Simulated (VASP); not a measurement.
# Sc3TlB (Pm-3m) in VASP: further runs, part 2 of 2

VASP 6.6.1. The steps go on from the part before.

**4. Single point, r2SCAN**

This run uses another cell than the first one, of 20.05 Å³/atom.

Input file POSCAR:

```
Sc3TlB
1.0
    4.6455813000      0.0000000000      0.0000000000
    0.0000000000      4.6455813000      0.0000000000
    0.0000000000      0.0000000000      4.6455813000
Sc Tl B
3 1 1
Direct
    0.0000000000      0.5000000000      0.5000000000
    0.5000000000      0.0000000000      0.5000000000
    0.5000000000      0.5000000000      0.0000000000
    0.0000000000      0.0000000000      0.0000000000
    0.5000000000      0.5000000000      0.5000000000
```

Input file INCAR.step1:

```
SYSTEM = Sc3TlB
  ALGO = Normal
  EDIFF = 1E-4
  ENCUT = 520
  GGA = PE
  ISMEAR = -1
  LASPH = .True.
  LCHARG = .False.
  LREAL = .False.
  LWAVE = .True.
  NBANDS = 32
  NELM = 60
  PREC = Accurate
  SIGMA = 0.1
```

Input file INCAR.step2:

```
SYSTEM = Sc3TlB
  ALGO = Normal
  EDIFF = 1E-6
  ENCUT = 520
  ISIF = 2
  ISMEAR = -1
  ISTART = 1
  LASPH = .True.
  LCHARG = .False.
  LMIXTAU = .True.
  LREAL = .False.
  LWAVE = .False.
  METAGGA = R2SCAN
  NBANDS = 32
  NELM = 60
  PREC = Accurate
  SIGMA = 0.1
```

Input file KPOINTS:

```
k-points
0
Gamma
  7 7 7
  0 0 0
```

Potentials or basis: VASP PAW PBE potentials, release 64 (Sc_sv, Tl_d, B).

On the command line:

```bash
$ cat potpaw_PBE.64/Sc_sv/POTCAR potpaw_PBE.64/Tl_d/POTCAR potpaw_PBE.64/B/POTCAR > POTCAR
$ cp INCAR.step1 INCAR
$ mpirun -np 1 vasp_std > vasp.out
$ cp INCAR.step2 INCAR
$ mpirun -np 1 vasp_std > vasp.out
```

OUTCAR:

```text
SYSTEM = Sc3TlB
   EDIFF = 1E-6
   ENCUT = 520
   ISIF = 2
   ISMEAR = -1
   ISTART = 1
   LASPH = .True.
   LREAL = .False.
   METAGGA = R2SCAN
   NELM = 60
   PREC = Accurate

 ion  position               nearest neighbor table
   1  0.000  0.500  0.500-   5 2.32   5 2.32   4 3.28   2 3.28   3 3.28   4 3.28   2 3.28   4 3.28
                             4 3.28   2 3.28   3 3.28   3 3.28   3 3.28   2 3.28
   2  0.500  0.000  0.500-   5 2.32   5 2.32   4 3.28   1 3.28   3 3.28   4 3.28   1 3.28   3 3.28
                             3 3.28   3 3.28   1 3.28   4 3.28   4 3.28   1 3.28
   3  0.500  0.500  0.000-   5 2.32   5 2.32   4 3.28   1 3.28   1 3.28   2 3.28   2 3.28   2 3.28
                             4 3.28   2 3.28   1 3.28   4 3.28   1 3.28   4 3.28
   4  0.000  0.000  0.000-   1 3.28   2 3.28   3 3.28   1 3.28   2 3.28   1 3.28   3 3.28   1 3.28
                             2 3.28   3 3.28   2 3.28   3 3.28
   5  0.500  0.500  0.500-   1 2.32   2 2.32   3 2.32   3 2.32   2 2.32   1 2.32

  LATTYP: Found a simple cubic cell.
 ALAT       =     4.6455813000

  Lattice vectors:

 A1 = (   4.6455813000,   0.0000000000,   0.0000000000)
 A2 = (   0.0000000000,   4.6455813000,   0.0000000000)
 A3 = (   0.0000000000,   0.0000000000,   4.6455813000)

Analysis of symmetry for initial positions (statically):
=====================================================================
 Subroutine PRICEL returns:
 Original cell was already a primitive cell.

 Routine SETGRP: Setting up the symmetry group for a
 simple cubic supercell.

 Subroutine GETGRP returns: Found 48 space group operations
 (whereof 48 operations were pure point group operations)
 out of a pool of 48 trial point group operations.

The static configuration has the point symmetry O_h .

Analysis of symmetry for dynamics (positions and initial velocities):
=====================================================================
[... 130 lines left out ...]
     AMIX     =   0.40;   BMIX     =  1.00
     AMIX_MAG =   1.60;   BMIX_MAG =  1.00
  volume/ion in A,a.u.               =      20.05       135.32
  Fermi-wavevector in a.u.,A,eV,Ry     =   1.289536  2.436870 22.625169  1.662903
  Thomas-Fermi vector in A             =   2.421423
   LORBIT       =      0    0 simple, 1 ext, 2 COOP (PROOUT), +10 PAW based schemes
   METAGGA = R2SCAN    functional components
   LHFCALC =     F    Hartree Fock is set to
   AEXX    =    0.0000 exact exchange contribution
   IVDW    =     0    specifies the selected vdW correction
   LEPSILON=     F    determine dielectric tensor
   LRPA    =     F    only Hartree local field effects (RPA)
 non-spin polarized calculation
  energy-cutoff  :      520.00
  volume of cell :      100.26
 maximum number of plane-waves:      2721
 NGX is ok and might be reduce to    36
   NGX = 17   NGY = 17   NGZ = 17

 number of electron      48.9999976 magnetization

 Free energy of the ion-electron system (eV)
  ---------------------------------------------------
  ext. energy  EPLUGINS =         0.00000000
  ---------------------------------------------------
  free energy    TOTEN  =       -96.89704723 eV

  energy without entropy =      -96.77746610  energy(sigma->0) =      -96.83725666

 E-fermi :   4.7237     XC(G=0): -11.2258

 val. band max:        4.7069542771   @ k =   0.2857   0.2857   0.0000
 cond. band min:       4.7581813261   @ k =   0.1429   0.1429   0.0000
 fundamental gap:      0.0512270490
 Fermi energy:         4.7237080786

 k-point     1 :       0.0000    0.0000    0.0000
  band No.  band energies     occupation
      1     -46.3910      2.00000
      2     -46.3314      2.00000
      3     -46.3314      2.00000
      4     -24.1888      2.00000
      5     -24.1888      2.00000
      6     -24.1888      2.00000
[... 689 lines left out ...]
     31       6.9816      0.00000
     32       8.1350      0.00000

------------------------ aborting loop because EDIFF is reached ----------------------------------------

  FORCE on cell =-STRESS in cart. coord.  units (eV):
  Direction    XX          YY          ZZ          XY          YZ          ZX
  --------------------------------------------------------------------------------------
  -------------------------------------------------------------------------------------
  Total        1.2141925      1.2141925      1.2141925      0.0000000      0.0000000     -0.0000000
  in kB       19.4034043     19.4034043     19.4034043      0.0000000      0.0000000     -0.0000000
  external PRESSURE =      19.4034043 kB  Pullay stress =       0.0000000 kB

 VOLUME and BASIS-vectors are now :
 -----------------------------------------------------------------------------
  energy-cutoff  :      520.00
  volume of cell :      100.26
      direct lattice vectors                 reciprocal lattice vectors
     4.645581300  0.000000000  0.000000000     0.215258314  0.000000000  0.000000000
     0.000000000  4.645581300  0.000000000     0.000000000  0.215258314  0.000000000
     0.000000000  0.000000000  4.645581300     0.000000000  0.000000000  0.215258314

 POSITION                                       TOTAL-FORCE (eV/Angst)
 -----------------------------------------------------------------------------------
      0.00000      2.32279      2.32279         0.000000      0.000000      0.000000
      2.32279      0.00000      2.32279         0.000000      0.000000      0.000000
      2.32279      2.32279      0.00000         0.000000      0.000000      0.000000
      0.00000      0.00000      0.00000         0.000000      0.000000      0.000000
      2.32279      2.32279      2.32279         0.000000      0.000000      0.000000
 -----------------------------------------------------------------------------------
    total drift:                                0.000000      0.000000      0.000000

  FREE ENERGIE OF THE ION-ELECTRON SYSTEM (eV)
  ---------------------------------------------------
  free  energy   TOTEN  =       -96.8970472332 eV

  energy  without entropy=      -96.7774660961  energy(sigma->0) =      -96.83725666
```

OSZICAR.step1:

```text
N       E                     dE             d eps       ncg     rms          rms(c)
DAV:   1     0.842677715409E+03    0.84268E+03   -0.21893E+04  1280   0.158E+03
DAV:   2     0.361241930269E+02   -0.80655E+03   -0.79203E+03  1744   0.645E+02
DAV:   3    -0.353316054004E+02   -0.71456E+02   -0.68857E+02  2168   0.239E+02
DAV:   4    -0.381917302411E+02   -0.28601E+01   -0.27758E+01  2072   0.453E+01
DAV:   5    -0.382477701219E+02   -0.56040E-01   -0.55947E-01  2048   0.818E+00    0.166E+01
DAV:   6    -0.296654747798E+02    0.85823E+01   -0.47133E+01  1816   0.354E+01    0.405E+00
DAV:   7    -0.295628545142E+02    0.10262E+00   -0.12667E+00  2032   0.786E+00    0.241E+00
DAV:   8    -0.295002748843E+02    0.62580E-01   -0.17298E-01  1904   0.278E+00    0.719E-01
DAV:   9    -0.294963293111E+02    0.39456E-02   -0.31183E-02  2160   0.109E+00    0.246E-01
DAV:  10    -0.294960953400E+02    0.23397E-03   -0.97830E-03  2048   0.616E-01    0.940E-02
DAV:  11    -0.294958630280E+02    0.23231E-03   -0.16057E-03  1712   0.235E-01    0.262E-02
DAV:  12    -0.294958665008E+02   -0.34729E-05   -0.10829E-04  1240   0.100E-01
   1 F= -.29495867E+02 E0= -.29424541E+02  d E =-.142652E+00
```

Wall time 90 s (1 thread of Intel Xeon 6975P-C (Granite Rapids), shared host); peak memory 0.24 GiB.

Results:

```
Free energy            : -96.8970 eV
Pressure               : 1.9 GPa
Band gap on the k mesh : zero (an odd number of electrons rules out a gap without spin polarisation)
```

Levels at points of the mesh, in eV from the Fermi level:
```csv
k point,band 21,band 22,band 23,band 24,band 25,band 26,band 27,band 28,band 29,band 30
"(0.00, 0.00, 0.00)",-0.29,-0.29,0.31,0.31,0.52,0.52,0.52,3.07,3.07,3.07
```

Caveat: the PAW data sets were made with another functional, which shifts forces and pressure a little; spin-orbit coupling is left out, which moves the levels of the heavy elements.

**5. The runs side by side**

```csv
cell,gap on the mesh (eV),pressure (GPa)
"a = 4.581 Å, 5 atoms",none,5.9
"a = 4.614 Å, 5 atoms",none,3.8
"a = 4.646 Å, 5 atoms",none,1.9
```

Alike in all rows: task single point; level r2SCAN; potentials or basis VASP PAW PBE potentials, release 64 (Sc_sv, Tl_d, B); no spin polarisation; k mesh 7 × 7 × 7; cutoff (eV) 520; smearing fermi-dirac 0.1 eV.

Caveats: the PAW data sets were made with another functional, which shifts forces and pressure a little; spin-orbit coupling is left out, which moves the levels of the heavy elements; the cell stands under pressure (at least some runs).

Total energies depend on the potentials used, so only differences within one code and one set of settings carry meaning.

The gap in the log of VASP goes by the Fermi energy; the results here count the filled bands.